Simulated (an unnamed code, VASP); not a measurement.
# Zn3P2O8 (C2/c): VASP beside the unnamed code

Aim: how closely do two programs agree when they are given the same cell, functional and k mesh? Of the first pair: The structure shown is the start of the unnamed-code relaxation below; VASP solves that cell, so the two are compared at the walk's first step.

Main program and level: unnamed code; plane waves, with VASP 6.6.1 beside it; PBE.

### Step 1. Set-up

The structure is monoclinic, space group C2/c (No. 15). Conventional cell: a = 8.190 Å, b = 5.641 Å, c = 14.966 Å, α = 90.00°, β = 104.93°, γ = 90.00°. Zn has 4 O at 1.89 to 2.01 Å nearest. Nearest to Zn lie 4 O at 1.90 to 1.99 Å. Nearest to P lie 4 O at 1.52 to 1.56 Å. Nearest to O lie 1 P at 1.56 Å and 2 Zn at 1.97 to 1.99 Å. Nearest to O lie 1 P at 1.52 Å and 1 Zn at 1.90 Å. O has 1 P at 1.52 Å and 1 Zn at 1.89 Å nearest. Farther neighbours and most contacts between anions are not listed.

### Step 2. The unnamed code: relaxation, PBE

The unnamed code runs on its default PAW (the set named soft_2) files.

The two programs are compared at the cell with which this relaxation starts, whose forces are those of its first step.

Contents of input.yaml:

```yaml
crystal:
  lattice:
    - [4.0950256, -2.8205223, 0.0]
    - [4.0950256, 2.8205223, 0.0]
    - [-3.8570174, 0.0, 14.4602642]
  atoms:
    - { symbol: Zn, position: [0.17631198, 0.28744558, 0.93168354] }
    - { symbol: Zn, position: [0.25351802, 0.74648198, 0.75] }
    - { symbol: Zn, position: [0.28744558, 0.17631198, 0.43168354] }
    - { symbol: Zn, position: [0.71255442, 0.82368802, 0.56831646] }
    - { symbol: Zn, position: [0.74648198, 0.25351802, 0.25] }
    - { symbol: Zn, position: [0.82368802, 0.71255442, 0.06831646] }
    - { symbol: P, position: [0.08889367, 0.22989293, 0.62870316] }
    - { symbol: P, position: [0.91110633, 0.77010707, 0.37129684] }
    - { symbol: P, position: [0.77010707, 0.91110633, 0.87129684] }
    - { symbol: P, position: [0.22989293, 0.08889367, 0.12870316] }
    - { symbol: O, position: [0.96326818, 0.02250248, 0.14611872] }
    - { symbol: O, position: [0.36985004, 0.21225102, 0.22072324] }
    - { symbol: O, position: [0.42595865, 0.81254262, 0.07903534] }
    - { symbol: O, position: [0.02250248, 0.96326818, 0.64611872] }
    - { symbol: O, position: [0.03673182, 0.97749752, 0.85388128] }
    - { symbol: O, position: [0.21225102, 0.36985004, 0.72072324] }
    - { symbol: O, position: [0.97749752, 0.03673182, 0.35388128] }
    - { symbol: O, position: [0.57404135, 0.18745738, 0.92096466] }
    - { symbol: O, position: [0.78774898, 0.63014996, 0.27927676] }
    - { symbol: O, position: [0.32161338, 0.11044395, 0.56241642] }
    - { symbol: O, position: [0.18745738, 0.57404135, 0.42096466] }
    - { symbol: O, position: [0.67838662, 0.88955605, 0.43758358] }
    - { symbol: O, position: [0.11044395, 0.32161338, 0.06241642] }
    - { symbol: O, position: [0.81254262, 0.42595865, 0.57903534] }
    - { symbol: O, position: [0.88955605, 0.67838662, 0.93758358] }
    - { symbol: O, position: [0.63014996, 0.78774898, 0.77927676] }
basis:
  ecutwfc: 420
  xc_grid: 2
hamiltonian:
  xc: pbe
kpoints:
  mp_grid: { grid: [6, 6, 2] }
scf:
  occupations: { method: fermi_dirac, width: 0.01 }
  max_iter: 150
output:
  forces: true
  stress: true
relax:
  f_tol: 0.01
  max_steps: 60
  cell: {}
checkpoint:
  write: "../pbe.run"
  compress: false
  write_wavefunctions: false
  write_every: 100000
```

On the command line:

```sh
$ dft run input.yaml --threads 4 --pin off --max-ram 5652MiB --backend cpu --events-out ev --progress --plain --runs-dir out
```

Numbers of over 12 decimals in the logs are rounded to 6 here.

Output:

```text
Engine: dft, x86_64-unknown-linux-gnu
Pseudopotentials: kind: paw
Pseudopotential: Zn, paw, valence charge 12, recommended cutoff 420 eV (normal), Zn.paw
Pseudopotential: P, paw, valence charge 5, recommended cutoff 420 eV (normal), P.paw
Pseudopotential: O, paw, valence charge 6, recommended cutoff 420 eV (normal), O.paw
Functional definition: PBE
  parameter kappa = 0.804
  parameter beta = 0.066725
  exchange = pbe_x(kappa = kappa, mu = beta*pi^2/3)
  correlation = pbe_c(beta = beta)
Crystal: 26 atoms, lattice volume = 334.035 Å³
Basis set: ecut = 420 eV, 6531 PW (Γ), exchange–correlation on 72×72×216 points (8 copies of the dense FFT grid, shifted against one another)
Bands: 120, of which v1, the nominal top of the filled ones, is band 94 counted from 1 (93 counted from 0)
Symmetry: 4 space group operations
Space group: C2/c (ITA 15), of the structure as read, at distance tolerance 6.9e-5 Å
k-points: 26 of 72
Non-local potential: Zn, projectors of the file, l = 0: 2, l = 1: 2, l = 2: 3, l = 3: 1
Non-local potential: P, projectors of the file, l = 0: 2, l = 1: 2, l = 2: 2
Non-local potential: O, projectors of the file, l = 0: 2, l = 1: 2, l = 2: 1
PAW form: soft (Blöchl's): semilocal exchange-correlation on the pseudo side does not see the compensation charge
PAW one-centre angular grid: Zn, 590 points (default); XC on 64 Gauss nodes
PAW one-centre angular grid: P, 110 points (default); XC on 64 Gauss nodes
PAW one-centre angular grid: O, 110 points (default); XC on 64 Gauss nodes
Initial density: superposition of atomic densities (neutral atoms: chi_scale 0, normalization atom), corrected by the library's trained network
Initial wavefunctions: pseudopotential atomic-orbital guess
Functional: x = pbe(κ = 0.804, μ = 0.219515), c = pbe(β = 0.066725)
SCF iter   1: F=—  HF=-32026.177215 eV  |F-HF|=—  |Δ(HF+E_count)|=         —  Δρ=1.63e-3  dr2=4.52e-3  ethr=1.77e-3  ⟨swp⟩=7.0  Hψ=15084  notcnv=0  defer=110
preconditioner: auto → Resta (q_TF=auto, 2.479 Å⁻¹)  ε∞=4.5  [insulator: Δε(μ)=3.659 eV  Ē_g=14.981 eV  σ=0.010 eV  W_gap=1.00  n_scr=78 (ndim 8)  ℏωp=27.9 eV  f_vac=0.146  D(μ)=0.00/eV (n_scr^D=0)  ε∞_Penn≈4.5]
SCF iter   2: F=—  HF=-32026.179842 eV  |F-HF|=—  |Δ(HF+E_count)|=   2.63e-3  Δρ=9.20e-4  dr2=1.94e-3  ethr=2.41e-6  ⟨swp⟩=3.5  Hψ=7303  notcnv=0  defer=538
SCF iter   3: F=—  HF=-32026.181562 eV  |F-HF|=—  |Δ(HF+E_count)|=   1.72e-3  Δρ=4.12e-4  dr2=4.99e-4  ethr=1.03e-6  ⟨swp⟩=2.0  Hψ=5164  notcnv=0  defer=538
SCF iter   4: F=—  HF=-32026.181492 eV  |F-HF|=—  |Δ(HF+E_count)|=   7.06e-5  Δρ=1.37e-4  dr2=8.02e-5  ethr=2.66e-7  ⟨swp⟩=2.0  Hψ=4868  notcnv=0  defer=538
SCF iter   5: F=—  HF=-32026.181402 eV  |F-HF|=—  |Δ(HF+E_count)|=   8.99e-5  Δρ=7.04e-5  dr2=2.50e-5  ethr=4.27e-8  ⟨swp⟩=2.0  Hψ=4614  notcnv=0  defer=538
SCF iter   6: F=—  HF=-32026.181411 eV  |F-HF|=—  |Δ(HF+E_count)|=   9.12e-6  Δρ=5.44e-5  dr2=7.12e-6  ethr=1.33e-8  ⟨swp⟩=2.1  Hψ=4604  notcnv=0  defer=538
SCF iter   7: F=—  HF=-32026.181409 eV  |F-HF|=—  |Δ(HF+E_count)|=   1.83e-6  Δρ=1.85e-5  dr2=1.03e-6  ethr=3.79e-9  ⟨swp⟩=2.9  Hψ=4887  notcnv=0  defer=538
SCF iter   8: F=—  HF=-32026.181410 eV  |F-HF|=—  |Δ(HF+E_count)|=   5.15e-7  Δρ=7.52e-6  dr2=1.80e-7  ethr=5.47e-10  ⟨swp⟩=2.8  Hψ=4709  notcnv=0  defer=538
SCF iter   9: F=-32026.181410 eV  HF=-32026.181410 eV  |F-HF|=4.55e-9  |Δ(HF+E_count)|=   6.38e-8  Δρ=2.78e-6  dr2=2.41e-8  ethr=5.32e-11  ⟨swp⟩=5.0  Hψ=10897  notcnv=0
SCF 1 converged in 9 iterations: F = -32026.181410 eV  dr2 = 2.41e-8
  greatest PAW one-centre occupation: 0.989 electrons in one spin orbital (limit 2), on the Zn atom at site 5 (counted from 0), in its partial waves of l = 2
relax step   1: F+E_penalty+E_count = -32026.18140965 eV  Δ(F+E_penalty+E_count) = +0.000e0 eV  max|allowed force component| = 6.690e-1 eV/Å  Δτ_max = 0.0000 Å  P = +6.158 GPa  Ω = 334.035 Å³  (9 SCF iters, dr2 threshold 1.00e-7 eV, accepted)
[...]
relax step  15: F+E_penalty+E_count = -32026.49993945 eV  Δ(F+E_penalty+E_count) = +5.938e-4 eV  max|allowed force component| = 6.053e-3 eV/Å  Δτ_max = 0.0040 Å  P = +0.005 GPa  Ω = 357.291 Å³  energy of the carried Pulay correction = -1.345e-3 eV  (7 SCF iters, dr2 threshold 9.82e-9 eV, accepted)
[...]
relax step  16: F+E_penalty+E_count = -32026.50149174 eV  Δ(F+E_penalty+E_count) = -1.552e-3 eV  max|allowed force component| = 6.076e-3 eV/Å  Δτ_max = 0.0000 Å  P = +0.006 GPa  Ω = 357.291 Å³  stress off target by 1.54e-2 GPa  SCF on the basis re-selected at this cell (its energy is not comparable with the rows above)  (6 SCF iters)
basis re-selected at this cell: Δ(F+E_penalty+E_count) = -1.552e-3 eV, ΔP = +0.001 GPa vs the last step (what re-selecting the basis moved, of the pressure what is left beyond the Pulay correction that the steps carried, after the strain that the cell walked since its last selection, with what the two solves' SCF thresholds leave and, on support functions, any second-order correction that the steps lacked; it is no m [...]
SCF converged after 6 iterations
Free energy (F): -32026.501492 eV
Harris-Foulkes:  -32026.501492 eV  (|F-HF|=3.27e-11)
Internal energy: -32026.501492 eV  (E = F + TS)
E sigma→0 (E₀):  -32026.501492 eV
Fermi energy:    5.015818 eV
--- Per-component energies (eV) ---
  E_band       = -527.166490
  E_kinetic    = 3921.784848
  E_local      = -20051.388977  (includes V_loc(G=0)·N_el)
  E_nonlocal   = 4616.777067
  E_hartree    = 8047.700304
  E_xc         = -2246.813188
  E_vxc        = -2057.956915  (∫ρ·V_xc dr)
  E_paw        = -15816.428192  (= ΣΔE_a)
  E_vpaw       = -3051.820621  (= ΣTr[D̂ρ^β])
  E_aug_tail   = 0.037712  (compensation charges beyond the density's cutoff)
  E_ewald      = -10498.171066
  E_smearing   = -0.000000  (= −TS)
  E_closure    = 0.000000  (closes the sum)
  Σ components = -32026.501492   (vs F -32026.501492, Δ=0.00e0)
--- Forces (eV/Å), atoms counted from 1 ---
  atom   1  Zn     0.00011118     0.00204039     0.00033156
  atom   2  Zn     0.00000000    -0.00025196     0.00000000
  atom   3  Zn     0.00011118    -0.00204039     0.00033156
  atom   4  Zn    -0.00011118     0.00204039    -0.00033156
  atom   5  Zn    -0.00000000     0.00025196    -0.00000000
  atom   6  Zn    -0.00011118    -0.00204039    -0.00033156
  atom   7  P      0.00055552    -0.00200855    -0.00607649
  atom   8  P     -0.00055552     0.00200855     0.00607649
  atom   9  P     -0.00055552    -0.00200855     0.00607649
  atom  10  P      0.00055552     0.00200855    -0.00607649
  atom  11  O     -0.00069515     0.00106557     0.00118958
  atom  12  O      0.00040245    -0.00031306     0.00055115
  atom  13  O      0.00112495    -0.00140727     0.00198338
  atom  14  O     -0.00069515    -0.00106557     0.00118958
  atom  15  O      0.00069515    -0.00106557    -0.00118958
  atom  16  O      0.00040245     0.00031306     0.00055115
  atom  17  O      0.00069515     0.00106557    -0.00118958
  atom  18  O     -0.00112495     0.00140727    -0.00198338
  atom  19  O     -0.00040245    -0.00031306    -0.00055115
  atom  20  O      0.00139408     0.00120670     0.00185410
  atom  21  O     -0.00112495    -0.00140727    -0.00198338
  atom  22  O     -0.00139408    -0.00120670    -0.00185410
  atom  23  O      0.00139408    -0.00120670     0.00185410
  atom  24  O      0.00112495     0.00140727     0.00198338
  atom  25  O     -0.00139408     0.00120670    -0.00185410
  atom  26  O     -0.00040245     0.00031306    -0.00055115
  max |Σ_I F_I| component: 1.73e-18 eV/Å
--- Stress (GPa, compression-positive) ---
        0.000550       0.000000      -0.002594
        0.000000       0.002575      -0.000000
       -0.002601      -0.000000       0.014923
  P = ⅓ Tr σ = 0.0060 GPa (0.060 kbar)
--- Relaxed structure (13 steps of the walk, 12 accepted, 3 SCFs on fresh bases) ---
  F+E_penalty+E_count = -32026.50149174 eV   max|allowed force component| = 6.076e-3 eV/Å   (the final SCF, on the basis selected at the relaxed cell)
  cell:  # Å, volume = 357.2908 Å³
    - [4.172485, -2.827758, 0.00737906]
    - [4.172485, 2.827758, 0.00737906]
    - [-3.903918, 1.5845917300950632e-16, 15.134104]
  atoms:
    - { symbol: Zn, position: [0.163530, 0.270474, 0.932815] }
    - { symbol: Zn, position: [0.240879, 0.759121, 0.75] }
    - { symbol: Zn, position: [0.270474, 0.163530, 0.432815] }
    - { symbol: Zn, position: [0.729526, 0.836470, 0.567185] }
    - { symbol: Zn, position: [0.759121, 0.240879, 0.25] }
    - { symbol: Zn, position: [0.836470, 0.729526, 0.067185] }
    - { symbol: P, position: [0.096293, 0.239251, 0.627686] }
    - { symbol: P, position: [0.903707, 0.760749, 0.372314] }
    - { symbol: P, position: [0.760749, 0.903707, 0.872314] }
    - { symbol: P, position: [0.239251, 0.096293, 0.127686] }
    - { symbol: O, position: [0.980307, 0.023037, 0.147744] }
    - { symbol: O, position: [0.374039, 0.228135, 0.214694] }
    - { symbol: O, position: [0.441621, 0.820123, 0.080271] }
    - { symbol: O, position: [0.023037, 0.980307, 0.647744] }
    - { symbol: O, position: [0.019693, 0.976963, 0.852256] }
    - { symbol: O, position: [0.228135, 0.374039, 0.714693562342] }
    - { symbol: O, position: [0.976963, 0.019693, 0.352256] }
    - { symbol: O, position: [0.558379, 0.179877, 0.919729] }
    - { symbol: O, position: [0.771865, 0.625961, 0.285306437658] }
    - { symbol: O, position: [0.323610, 0.105105, 0.560707] }
    - { symbol: O, position: [0.179877, 0.558379, 0.419729] }
    - { symbol: O, position: [0.676390, 0.894895, 0.439293] }
    - { symbol: O, position: [0.105105, 0.323610, 0.060707] }
    - { symbol: O, position: [0.820123, 0.441621, 0.580271] }
    - { symbol: O, position: [0.894895, 0.676390, 0.939293] }
    - { symbol: O, position: [0.625961, 0.771865, 0.785306] }
```

Elapsed: 3.3 min, on 4 threads of Intel Xeon Platinum 8488C (Sapphire Rapids), shared host; peak memory 1.7 GiB.

(Part 1 of 3 ends here.)

[Lines on the potential files, build, host, timing and source positions are cut from VASP's logs without a mark.]

[Logs are printed without paths, hosts, clocks, repeated set-up lines and the standing remarks that a program may print on its own settings, such as how far it seeks lower states.]

[Hosts, paths, dates, database ids (printed as entryN), source tags and the programs' standing remarks are cut or masked in the printed files.]

[VASP runs that did not converge can be left out without a line of their own.]
